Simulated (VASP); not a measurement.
# ZrPbO3 (P1) in VASP: single point with PBEsol

Aim: the single point of ZrPbO3 with PBEsol.

All numbers are computed with VASP 6.6.1; they aren't measurements. Logs are shortened: lines on timing, memory, paths and dates and some standing lists are left out, and cuts for length are marked.

**1. The cell of the first run**

The typed cell holds 5 atoms: a = 4.171 Å, b = 4.173 Å, c = 4.170 Å, α = 89.42°, β = 90.55°, γ = 90.59°.

**2. Single point, PBEsol**

INCAR reads:

```
PREC = Accurate
ENCUT = 600
EDIFF = 1E-6
ISMEAR = 0
SIGMA = 0.05
LREAL = False
LASPH = True
NELM = 120
ALGO = Normal
ISIF = 2
LWAVE = False
LCHARG = False
GGA = PS
NBANDS = 30
GGA_COMPAT = False
```

KPOINTS reads:

```
Automatic mesh
0
Gamma
  6 6 6
```

POSCAR reads:

```
ZrPbO3
1.0
    4.1713610232     -0.0207676777     -0.0204935764
   -0.0222959821      4.1731357585      0.0222716255
   -0.0193183030      0.0195760944      4.1694793448
Zr Pb O
1 1 3
Direct
   -0.0104021368      0.0105621017      0.0102178957
    0.4382624618      0.5621159155      0.5614499515
    0.5066435542     -0.0329526622     -0.0325679112
    0.0327943107     -0.0329928681      0.4934109685
    0.0327018100      0.4932675132     -0.0325109046
```

Potentials or basis: VASP PAW PBE potentials, release 64 (Zr_sv, Pb_d, O).

Run with:

```bash
$ cat potpaw_PBE.64/Zr_sv/POTCAR potpaw_PBE.64/Pb_d/POTCAR potpaw_PBE.64/O/POTCAR > POTCAR
$ mpirun -np 1 vasp_std > vasp.out
```

OUTCAR:

```text
PREC = Accurate
   ENCUT = 600
   EDIFF = 1E-6
   ISMEAR = 0
   LREAL = False
   LASPH = True
   NELM = 120
   ISIF = 2
   GGA = PS

 ion  position               nearest neighbor table
   1  0.990  0.011  0.010-   5 2.03   3 2.03   4 2.03   4 2.17   3 2.18   5 2.18   2 3.27   2 3.49
                             2 3.49   2 3.49   2 3.74   2 3.74   2 3.75
   2  0.438  0.562  0.561-   4 2.42   3 2.42   5 2.42   3 3.00   5 3.00   4 3.00   5 3.00   4 3.00
                             3 3.01   1 3.27   1 3.49   1 3.49   1 3.49   1 3.74   1 3.74   1 3.75
   3  0.507  0.967  0.967-   1 2.03   1 2.18   2 2.42   2 3.00   2 3.01
   4  0.033  0.967  0.493-   1 2.03   1 2.17   2 2.42   2 3.00   2 3.00
   5  0.033  0.493  0.967-   1 2.03   1 2.18   2 2.42   2 3.00   2 3.00

  LATTYP: Found a triclinic cell.
 ALAT       =     4.1732547484
 B/A-ratio  =     1.4065760999
 C/A-ratio  =     0.9991170691
 COS(alpha) =     0.0003492405
 COS(beta)  =     0.0100562462
 COS(gamma) =     0.7035932123

  Lattice vectors:

 A1 = (   0.0222959821,  -4.1731357585,  -0.0222716255)
 A2 = (  -4.1490650411,  -4.1523680808,  -0.0017780491)
 A3 = (   0.0193183030,  -0.0195760944,  -4.1694793448)

Analysis of symmetry for initial positions (statically):
=====================================================================
 Subroutine PRICEL returns:
 Original cell was already a primitive cell.

 Routine SETGRP: Setting up the symmetry group for a
 triclinic supercell.

 Subroutine GETGRP returns: Found  1 space group operations
 (whereof  1 operations were pure point group operations)
 out of a pool of  2 trial point group operations.

The static configuration has the point symmetry C_1 .

Analysis of symmetry for dynamics (positions and initial velocities):
=====================================================================
 Subroutine PRICEL returns:
 Original cell was already a primitive cell.

 Routine SETGRP: Setting up the symmetry group for a
 triclinic supercell.

 Subroutine GETGRP returns: Found  1 space group operations
 (whereof  1 operations were pure point group operations)
 out of a pool of  2 trial point group operations.

The dynamic configuration has the point symmetry C_1 .

 Subroutine INISYM returns: Found  1 space group operations
 (whereof  1 operations are pure point group operations),
 and found     1 'primitive' translations

----------------------------------------------------------------------------------------

                                     Primitive cell

  volume of cell :      72.5755

  direct lattice vectors                    reciprocal lattice vectors
     4.171361023 -0.020767678 -0.020493576     0.239741685  0.001274981  0.001104801
    -0.022295982  4.173135758  0.022271625     0.001187580  0.239640278 -0.001119631
    -0.019318303  0.019576094  4.169479345     0.001172020 -0.001273792  0.239849510

  length of vectors
     4.171463061  4.173254748  4.169570053     0.239747621  0.239645836  0.239855756

  position of ions in fractional coordinates (direct lattice)
     0.989597863  0.010562102  0.010217896
     0.438262462  0.562115916  0.561449952
     0.506643554  0.967047338  0.967432089
     0.032794311  0.967007132  0.493410969
     0.032701810  0.493267513  0.967489095

  ion indices of the primitive-cell ions
   primitive index   ion index
                 1           1
                 2           2
                 3           3
                 4           4
                 5           5

----------------------------------------------------------------------------------------

 KPOINTS: Automatic mesh

Automatic generation of k-mesh.
 Grid dimensions read from file:
 generate k-points for:    6    6    6

 Generating k-lattice:

  Cartesian coordinates                     Fractional coordinates (reciprocal lattice)
     0.039956947  0.000212497  0.000184133     0.166666667  0.000000000  0.000000000
     0.000197930  0.039940046 -0.000186605     0.000000000  0.166666667  0.000000000
     0.000195337 -0.000212299  0.039974918     0.000000000 -0.000000000  0.166666667

  Length of vectors
     0.039957937  0.039940973  0.039975959

  Shift w.r.t. Gamma in fractional coordinates (k-lattice)
     0.000000000  0.000000000  0.000000000

 Subroutine IBZKPT returns following result:
 ===========================================

 Found    112 irreducible k-points:

 Following reciprocal coordinates:
            Coordinates               Weight
  0.000000  0.000000  0.000000      1.000000
  0.166667 -0.000000 -0.000000      2.000000
  0.333333  0.000000 -0.000000      2.000000
  0.500000 -0.000000 -0.000000      1.000000
 -0.000000  0.166667  0.000000      2.000000
  0.166667  0.166667 -0.000000      2.000000
[... 16 lines left out ...]
  0.333333 -0.000000  0.166667      2.000000
  0.500000  0.000000  0.166667      2.000000
 [... further k-points ...]
   k-points           NKPTS =    112   k-points in BZ     NKDIM =    112   number of bands    NBANDS=     30
   number of dos      NEDOS =    301   number of ions     NIONS =      5
   total plane-waves  NPLWV =  46656
   dimension x,y,z NGX =    36 NGY =   36 NGZ =   36
   dimension x,y,z NGXF=    72 NGYF=   72 NGZF=   72
   ions per type =               1   1   3
   NGX,Y,Z   is equivalent  to a cutoff of  14.35, 14.34, 14.35 a.u.
   NGXF,Y,Z  is equivalent  to a cutoff of  28.69, 28.68, 28.71 a.u.
 SYSTEM =  unknown system
   PREC   = accura    normal or accurate (medium, high low for compatibility)
   ISTART =      0    job   : 0-new  1-cont  2-samecut
   ICHARG =      2    charge: 1-file 2-atom 10-const
   ISPIN  =      1    spin polarized calculation?
   LNONCOLLINEAR =      F non collinear calculations
   LSORBIT =      F    spin-orbit coupling
   LASPH  =      T    aspherical Exc in radial PAW
   ENCUT  =  600.0 eV  44.10 Ry    6.64 a.u.   8.33  8.34  8.33*2*pi/ulx,y,z
   NELM   =    120;   NELMIN=  2; NELMDL= -5     # of ELM steps
   EDIFF  = 0.1E-05   stopping-criterion for ELM
   LREAL  =      F    real-space projection
   EDIFFG = 0.1E-04   stopping-criterion for IOM
   NSW    =      0    number of steps for IOM
   IBRION =     -1    ionic relax: 0-MD 1-quasi-New 2-CG
   NFREE  =      0    steps in history (QN), initial steepest desc. (CG)
   ISIF   =      2    stress and relaxation
   ISYM   =      2    0-nonsym 1-usesym 2-fastsym
   POTIM  = 0.5000    time-step for ionic-motion
   TEBEG  =    0.0;   TEEND  =   0.0 temperature during run
   PSTRESS=    0.0 pullay stress
   NELECT =      44.0000    total number of electrons
   NUPDOWN=      -1.0000    fix difference up-down
   EMIN   =  10.00;   EMAX   =-10.00  energy-range for DOS
   EFERMI =   0.00;   METHOD = LEGACY
   ISMEAR =     0;   SIGMA  =   0.05  broadening in eV -4-tet -1-fermi 0-gaus
   EFERMI_NEDOS =   21; number of points for ismear=-14 and -15
   IALGO  =     38    algorithm
   IMIX   =      4    mixing-type and parameters
     AMIX     =   0.40;   BMIX     =  1.00
     AMIX_MAG =   1.60;   BMIX_MAG =  1.00
  volume/ion in A,a.u.               =      14.52        97.95
  Fermi-wavevector in a.u.,A,eV,Ry     =   1.385572  2.618351 26.120596  1.919810
  Thomas-Fermi vector in A             =   2.509969
   LORBIT       =      0    0 simple, 1 ext, 2 COOP (PROOUT), +10 PAW based schemes
   GGA     = PS    functional components
   LHFCALC =     F    Hartree Fock is set to
   AEXX    =    0.0000 exact exchange contribution
   IVDW    =     0    specifies the selected vdW correction
   LEPSILON=     F    determine dielectric tensor
   LRPA    =     F    only Hartree local field effects (RPA)
 non-spin polarized calculation
 Gauss-broadening in eV      SIGMA  =   0.05
  energy-cutoff  :      600.00
  volume of cell :       72.58
 maximum number of plane-waves:      2451
 NGX is ok and might be reduce to    36
   NGX = 17   NGY = 17   NGZ = 17

 number of electron      43.9999998 magnetization

 Free energy of the ion-electron system (eV)
  ---------------------------------------------------
  ext. energy  EPLUGINS =         0.00000000
  ---------------------------------------------------
  free energy    TOTEN  =       -41.35161993 eV

  energy without entropy =      -41.35161993  energy(sigma->0) =      -41.35161993

 E-fermi :   5.5265     XC(G=0): -11.0851

 val. band max:        5.1685698181   @ k =   0.0000  -0.0000   0.5000
 cond. band min:       8.1724825782   @ k =  -0.0000   0.5000   0.0000
 fundamental gap:      3.0039127601
 Fermi energy:         5.5264504736

 k-point     1 :       0.0000    0.0000    0.0000
  band No.  band energies     occupation
      1     -41.9738      2.00000
      2     -20.1960      2.00000
      3     -20.1957      2.00000
      4     -20.1781      2.00000
      5     -11.9111      2.00000
      6     -11.3155      2.00000
[... 22 lines left out ...]
     29      12.7075      0.00000
     30      12.7826      0.00000

 k-point     2 :       0.1667   -0.0000   -0.0000
  band No.  band energies     occupation
      1     -41.9730      2.00000
      2     -20.2582      2.00000
      3     -20.1944      2.00000
      4     -20.1792      2.00000
      5     -11.8053      2.00000
      6     -11.3117      2.00000
[... 22 lines left out ...]
     29      12.6811      0.00000
     30      13.4034      0.00000

 k-point     3 :       0.3333    0.0000   -0.0000
  band No.  band energies     occupation
      1     -41.9712      2.00000
      2     -20.3827      2.00000
      3     -20.1914      2.00000
      4     -20.1763      2.00000
      5     -11.6627      2.00000
      6     -11.3114      2.00000
[... 22 lines left out ...]
     29      12.6505      0.00000
     30      14.3342      0.00000

 k-point     4 :       0.5000   -0.0000   -0.0000
  band No.  band energies     occupation
      1     -41.9703      2.00000
      2     -20.4425      2.00000
      3     -20.1899      2.00000
      4     -20.1747      2.00000
      5     -11.6126      2.00000
      6     -11.3114      2.00000
[... 616 lines left out ...]
     29      12.9843      0.00000
     30      13.8980      0.00000

 k-point    23 :       0.3333   -0.0000    0.1667
  band No.  band energies     occupation
      1     -41.9703      2.00000
      2     -20.3819      2.00000
      3     -20.2496      2.00000
      4     -20.1798      2.00000
      5     -11.5706      2.00000
      6     -11.2015      2.00000
[... 22 lines left out ...]
     29      13.0558      0.00000
     30      14.7523      0.00000

 k-point    24 :       0.5000    0.0000    0.1667
  band No.  band energies     occupation
      1     -41.9695      2.00000
      2     -20.4400      2.00000
      3     -20.2490      2.00000
      4     -20.1784      2.00000
      5     -11.5354      2.00000
      6     -11.2003      2.00000
[... 22 lines left out ...]
     29      13.0432      0.00000
     30      14.9036      0.00000

 [... further k-points ...]

------------------------ aborting loop because EDIFF is reached ----------------------------------------

  FORCE on cell =-STRESS in cart. coord.  units (eV):
  Direction    XX          YY          ZZ          XY          YZ          ZX
  --------------------------------------------------------------------------------------
  -------------------------------------------------------------------------------------
  Total        0.0645778      0.0505305      0.0817270     -0.0054854      0.0105111     -0.0198074
  in kB        1.4256207      1.1155111      1.8042062     -0.1210960      0.2320431     -0.4372676
  external PRESSURE =       1.4484460 kB  Pullay stress =       0.0000000 kB

 VOLUME and BASIS-vectors are now :
 -----------------------------------------------------------------------------
  energy-cutoff  :      600.00
  volume of cell :       72.58
      direct lattice vectors                 reciprocal lattice vectors
     4.171361023 -0.020767678 -0.020493576     0.239741685  0.001274981  0.001104801
    -0.022295982  4.173135758  0.022271625     0.001187580  0.239640278 -0.001119631
    -0.019318303  0.019576094  4.169479345     0.001172020 -0.001273792  0.239849510

 POSITION                                       TOTAL-FORCE (eV/Angst)
 -----------------------------------------------------------------------------------
      4.12754      0.02373      0.02256         0.013525     -0.013929     -0.012831
      1.80477      2.34768      2.34449         0.014140     -0.014798     -0.014245
      2.07314      4.04404      4.04484        -0.026639      0.000611      0.000334
      0.10570      4.04443      2.07813        -0.000536      0.000481      0.026618
      0.10672      2.07673      4.04424        -0.000489      0.027635      0.000125
 -----------------------------------------------------------------------------------
    total drift:                               -0.000114      0.000057      0.000125

  FREE ENERGIE OF THE ION-ELECTRON SYSTEM (eV)
  ---------------------------------------------------
  free  energy   TOTEN  =       -41.3516199293 eV

  energy  without entropy=      -41.3516199293  energy(sigma->0) =      -41.35161993
```

Wall time 4.1 min (1 thread of Oxide Virtual Turin-like, shared host); peak memory 0.38 GiB.

What came out:

```
Free energy            : -41.3516 eV
Pressure               : 0.1 GPa
Largest force          : 0.028 eV/Å
Band gap on the k mesh : 3.00 eV (least direct gap 3.01 eV)
```

Forces on the atoms (eV/Å):
```
Zr   0.014 -0.014 -0.013
Pb   0.014 -0.015 -0.014
O   -0.027  0.001  0.000
O   -0.001  0.000  0.027
O    0.000  0.028  0.000
```

Caveat: the PAW data sets were made with another functional, which shifts forces and pressure a little; spin-orbit coupling is left out, which moves the levels of the heavy elements. A k mesh can miss the band edges.
